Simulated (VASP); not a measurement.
# B16P16H (a cell with a defect) in VASP: single point with r2SCAN

Aim: the single point of B16P16H (a cell with a defect) with r2SCAN.

All numbers are computed with VASP 6.6.1; they aren't measurements. Logs are shortened: lines on timing, memory, paths and dates and some standing lists are left out, and cuts for length are marked.

## 1. The cell of the first run

The cell holds a defect, 33 atoms: a = 7.878 Å, b = 7.878 Å, c = 7.878 Å, α = 109.47°, β = 109.47°, γ = 109.47°.

## 2. Single point, r2SCAN

POSCAR reads:

```
B16P16H
1.0
   -4.5480984000      4.5480984000     -4.5480984000
    4.5480984000      4.5480984000      4.5480984000
    4.5480984000     -4.5480984000     -4.5480984000
B P H
16 16 1
Direct
    0.0020128800      0.0002773500     -0.0007978300
   -0.0039185400      0.2471628700      0.7440145600
   -0.0008983600      0.4988159800      0.4977422200
    0.0050122900      0.7516285500      0.2484906400
    0.2512929800      0.0003033000      0.7499679400
    0.2513250900      0.2495661700      0.4977805400
    0.2519543100      0.4995436500      0.2484690800
    0.2494164900      0.7463921400     -0.0026564000
    0.5005572600     -0.0025465600      0.4995405700
    0.5005578700      0.2480204500      0.2484795200
    0.5005482900      0.4996677200      0.0001709100
    0.5005570100      0.7515987800      0.7528767300
    0.7516928100     -0.0024709400      0.2484838600
    0.7498199100      0.2495650200     -0.0007671400
    0.7497856100      0.4987959200      0.7470157600
    0.7492062400      0.7481741900      0.4971256400
    0.0026770700     -0.0001534200      0.7506104600
   -0.0009020200      0.2478986200      0.4973964300
   -0.0015626300      0.4977240700      0.2484885100
    0.0020115600      0.7493580600     -0.0011434800
    0.2516752100     -0.0010245800      0.4981138500
    0.2510767000      0.2497554200      0.2484830200
    0.2480327500      0.4949331900     -0.0039918100
    0.2509725600      0.7493629000      0.7499238000
    0.5005573200     -0.0043128600      0.2484774200
    0.5005579600      0.2498116100     -0.0009364700
    0.5005550100      0.4977341900      0.7464297700
    0.5005612000      0.7472590000      0.5006943200
    0.7501353300     -0.0010582800     -0.0004937500
    0.7494326600      0.2478562100      0.7469956200
    0.7500444500      0.4992368300      0.4979700500
    0.7530606400      0.7474487900      0.2485363900
    0.5005199500      0.6101944200      0.2483692200
```

INCAR.step1 reads:

```
ALGO = Normal ; EDIFF = 1E-5
ENCUT = 460 ; GGA = PE
GGA_COMPAT = F ; ISMEAR = -1
LASPH = T ; LCHARG = F
LREAL = Auto ; LWAVE = T
NBANDS = 86 ; NELECT = 130.0
NELM = 120 ; PREC = Accurate
SIGMA = 0.01
```

INCAR.step2 reads:

```
ALGO = Normal ; EDIFF = 1E-6
ENCUT = 460 ; GGA_COMPAT = F
ISIF = 2 ; ISMEAR = -1
ISTART = 1 ; LASPH = T
LCHARG = F ; LMIXTAU = T
LREAL = Auto ; LWAVE = F
METAGGA = R2SCAN ; NBANDS = 86
NELECT = 130.0 ; NELM = 120
PREC = Accurate ; SIGMA = 0.01
```

KPOINTS reads:

```
Automatic mesh
0
Gamma
  1 1 1
  0.25 0.25 0.25
```

Potentials or basis: VASP PAW PBE potentials, release 64 (B, P, H).

Run with:

```
$ cat potpaw_PBE.64/B/POTCAR potpaw_PBE.64/P/POTCAR potpaw_PBE.64/H/POTCAR > POTCAR
$ cp INCAR.step1 INCAR
$ mpirun -np 1 vasp_std > vasp.out
$ cp INCAR.step2 INCAR
$ mpirun -np 1 vasp_std > vasp.out
```

OUTCAR:

```text
EDIFF = 1E-6
   ENCUT = 460
   ISIF = 2
   ISMEAR = -1
   ISTART = 1
   LASPH = T
   LREAL = Auto
   METAGGA = R2SCAN
   NELECT = 130.0
   NELM = 120
   PREC = Accurate

 ion  position               nearest neighbor table
   1  0.002  0.000  0.999-  17 1.96  22 1.96  20 1.98  29 1.98
   2  0.996  0.247  0.744-  18 1.95  30 1.95  23 1.97  17 1.98
   3  0.999  0.499  0.498-  19 1.96  31 1.96  18 1.98  24 1.98
   4  0.005  0.752  0.248-  20 1.95  21 1.95  32 1.97  19 1.98
   5  0.251  0.000  0.750-  17 1.96  26 1.96  24 1.98  21 1.98
   6  0.251  0.250  0.498-  27 1.96  22 1.96  21 1.98  18 1.98
[... 14 lines left out ...]
  21  0.252  0.999  0.498-   4 1.95   9 1.96   6 1.98   5 1.98
  22  0.251  0.250  0.248-   1 1.96   6 1.96   7 1.97  10 1.97
  23  0.248  0.495  0.996-  33 1.92  11 1.97   7 1.97   8 1.97   2 1.97
  24  0.251  0.749  0.750-  12 1.95   8 1.96   5 1.98   3 1.98
  25  0.501  0.996  0.248-   9 1.97  13 1.97   8 1.97  10 1.99
  26  0.501  0.250  0.999-  14 1.96   5 1.96  11 1.97  10 1.97
  27  0.501  0.498  0.746-  15 1.96   6 1.96  12 1.98  11 1.99
  28  0.501  0.747  0.501-  33 1.92   7 1.97  16 1.97   9 1.97  12 1.98
  29  0.750  0.999  1.000-  12 1.95  13 1.96  14 1.98   1 1.98
  30  0.749  0.248  0.747-   2 1.95   9 1.96  15 1.98  14 1.98
  31  0.750  0.499  0.498-   3 1.96  15 1.96  16 1.97  10 1.97
  32  0.753  0.747  0.249-  33 1.92  11 1.97  16 1.97  13 1.97   4 1.97
  33  0.501  0.610  0.248-  28 1.92  23 1.92  32 1.92

  LATTYP: Found a body centered cubic cell.
 ALAT       =     9.0961968000

  Lattice vectors:

 A1 = (  -4.5480984000,   4.5480984000,  -4.5480984000)
 A2 = (   4.5480984000,   4.5480984000,   4.5480984000)
 A3 = (   4.5480984000,  -4.5480984000,  -4.5480984000)

Analysis of symmetry for initial positions (statically):
=====================================================================
 Subroutine PRICEL returns:
 Original cell was already a primitive cell.

 Routine SETGRP: Setting up the symmetry group for a
 body centered cubic supercell.

 Subroutine GETGRP returns: Found  1 space group operations
 (whereof  1 operations were pure point group operations)
 out of a pool of 48 trial point group operations.

The static configuration has the point symmetry C_1 .

Analysis of symmetry for dynamics (positions and initial velocities):
=====================================================================
 Subroutine PRICEL returns:
 Original cell was already a primitive cell.

 Routine SETGRP: Setting up the symmetry group for a
 body centered cubic supercell.

 Subroutine GETGRP returns: Found  1 space group operations
[... 148 lines left out ...]
   ISYM   =      2    0-nonsym 1-usesym 2-fastsym
   POTIM  = 0.5000    time-step for ionic-motion
   TEBEG  =    0.0;   TEEND  =   0.0 temperature during run
   PSTRESS=    0.0 pullay stress
   NELECT =     130.0000    total number of electrons
   NUPDOWN=      -1.0000    fix difference up-down
   EMIN   =  10.00;   EMAX   =-10.00  energy-range for DOS
   EFERMI =   0.00;   METHOD = LEGACY
   ISMEAR =    -1;   SIGMA  =   0.01  broadening in eV -4-tet -1-fermi 0-gaus
   EFERMI_NEDOS =   21; number of points for ismear=-14 and -15
   IALGO  =     38    algorithm
   IMIX   =      4    mixing-type and parameters
     AMIX     =   0.40;   BMIX     =  1.00
     AMIX_MAG =   1.60;   BMIX_MAG =  1.00
  volume/ion in A,a.u.               =      11.40        76.95
  Fermi-wavevector in a.u.,A,eV,Ry     =   1.148699  2.170726 17.953003  1.319509
  Thomas-Fermi vector in A             =   2.285372
   LORBIT       =      0    0 simple, 1 ext, 2 COOP (PROOUT), +10 PAW based schemes
   METAGGA = R2SCAN    functional components
   LHFCALC =     F    Hartree Fock is set to
   AEXX    =    0.0000 exact exchange contribution
   IVDW    =     0    specifies the selected vdW correction
   LEPSILON=     F    determine dielectric tensor
   LRPA    =     F    only Hartree local field effects (RPA)
 non-spin polarized calculation
  energy-cutoff  :      460.00
  volume of cell :      376.31
 maximum number of plane-waves:      8472
 NGX is ok and might be reduce to    56
   NGX = 27   NGY = 27   NGZ = 27

 number of electron     130.0000008 magnetization

 Free energy of the ion-electron system (eV)
  ---------------------------------------------------
  ext. energy  EPLUGINS =         0.00000000
  ---------------------------------------------------
  free energy    TOTEN  =      -266.65659615 eV

  energy without entropy =     -266.65659615  energy(sigma->0) =     -266.65659615

 E-fermi :   8.6040     XC(G=0): -11.5409

 val. band max:        8.3440243123   @ k =   0.2500   0.2500   0.2500
 cond. band min:      10.0250597495   @ k =   0.2500   0.2500   0.2500
 fundamental gap:      1.6810354372
 Fermi energy:         8.6039807460

 k-point     1 :       0.2500    0.2500    0.2500
  band No.  band energies     occupation
      1      -7.9349      2.00000
      2      -7.7539      2.00000
      3      -7.7216      2.00000
      4      -7.7205      2.00000
      5      -5.3191      2.00000
      6      -5.0363      2.00000
[... 69 lines left out ...]
     76      10.1634      0.00000
     77      11.4179      0.00000
 [bands above 77 left out]

------------------------ aborting loop because EDIFF is reached ----------------------------------------

  FORCE on cell =-STRESS in cart. coord.  units (eV):
  Direction    XX          YY          ZZ          XY          YZ          ZX
  --------------------------------------------------------------------------------------
  -------------------------------------------------------------------------------------
  Total       10.7344844     10.7511423     10.7541885     -4.6691060     -4.6961645     -4.6669072
  in kB       45.7027385     45.7736605     45.7866300    -19.8790106    -19.9942139    -19.8696492
  external PRESSURE =      45.7543430 kB  Pullay stress =       0.0000000 kB

 VOLUME and BASIS-vectors are now :
 -----------------------------------------------------------------------------
  energy-cutoff  :      460.00
  volume of cell :      376.31
      direct lattice vectors                 reciprocal lattice vectors
    -4.548098400  4.548098400 -4.548098400     0.000000000  0.109936056 -0.109936056
     4.548098400  4.548098400  4.548098400     0.109936056  0.109936056  0.000000000
     4.548098400 -4.548098400 -4.548098400     0.109936056  0.000000000 -0.109936056

 POSITION                                       TOTAL-FORCE (eV/Angst)
 -----------------------------------------------------------------------------------
      4.53658     -4.53405     -4.55236        -0.000549      0.006065     -0.000771
     -0.02230      2.27055     -6.79001         0.012895      0.011607     -0.006319
     -0.01157      4.54890     -4.53913        -0.000972     -0.000544      0.006549
      4.52584      2.31112      2.26552         0.012846     -0.005610      0.011419
      2.26940     -2.26664     -4.55245         0.005114      0.001577     -0.001946
      2.25596      0.01415     -2.27195        -0.000229      0.005649     -0.000256
[... 25 lines left out ...]
      1.10484      5.69410     -1.15589         0.019913     -0.051918      0.013449
      1.62842      3.92203     -0.63080         0.040520      0.039809      0.039553
 -----------------------------------------------------------------------------------
    total drift:                               -0.020811      0.004749     -0.007665

  FREE ENERGIE OF THE ION-ELECTRON SYSTEM (eV)
  ---------------------------------------------------
  free  energy   TOTEN  =      -266.6565961542 eV

  energy  without entropy=     -266.6565961542  energy(sigma->0) =     -266.65659615
```

It took 4.1 min on 1 thread of Intel Xeon Platinum 8375C at 2.90GHz (Ice Lake), shared host; peak memory 0.46 GiB.

Results:

* Free energy: -266.6566 eV
* Largest force: 0.069 eV/Å

Forces in eV/Å, atoms in the order of the input:
```
B   -0.001  0.006 -0.001
B    0.013  0.012 -0.006
B   -0.001 -0.001  0.007
B    0.013 -0.006  0.011
B    0.005  0.002 -0.002
B    0.000  0.006  0.000
B    0.003 -0.018  0.010
B   -0.006 -0.004  0.003
B    0.005 -0.006 -0.005
B    0.002 -0.001  0.000
B   -0.024  0.012  0.010
B   -0.012  0.014  0.015
B   -0.007  0.002 -0.003
B    0.005 -0.001  0.001
B    0.000  0.000  0.006
B    0.001  0.009 -0.016
P   -0.003 -0.004 -0.006
P    0.002 -0.006 -0.003
P   -0.005 -0.010 -0.006
P    0.004 -0.003 -0.007
P   -0.007 -0.002  0.003
P    0.009 -0.021  0.006
P    0.017  0.017 -0.052
P   -0.001 -0.002 -0.012
P    0.002  0.003  0.003
P   -0.025  0.008  0.006
P   -0.012 -0.004 -0.002
P   -0.039  0.011  0.012
P   -0.001 -0.008 -0.002
P   -0.006  0.002 -0.003
P    0.008  0.006 -0.021
P    0.020 -0.052  0.013
H    0.041  0.040  0.040
```

Caveat: the k points lie up to 0.98 Å⁻¹ apart; the cell carries a net charge on a neutralising background, which shifts energy and pressure; the cell is charged against a uniform background, so pressure and absolute levels hang on convention; the PAW data sets were made with another functional, which shifts forces and pressure a little.
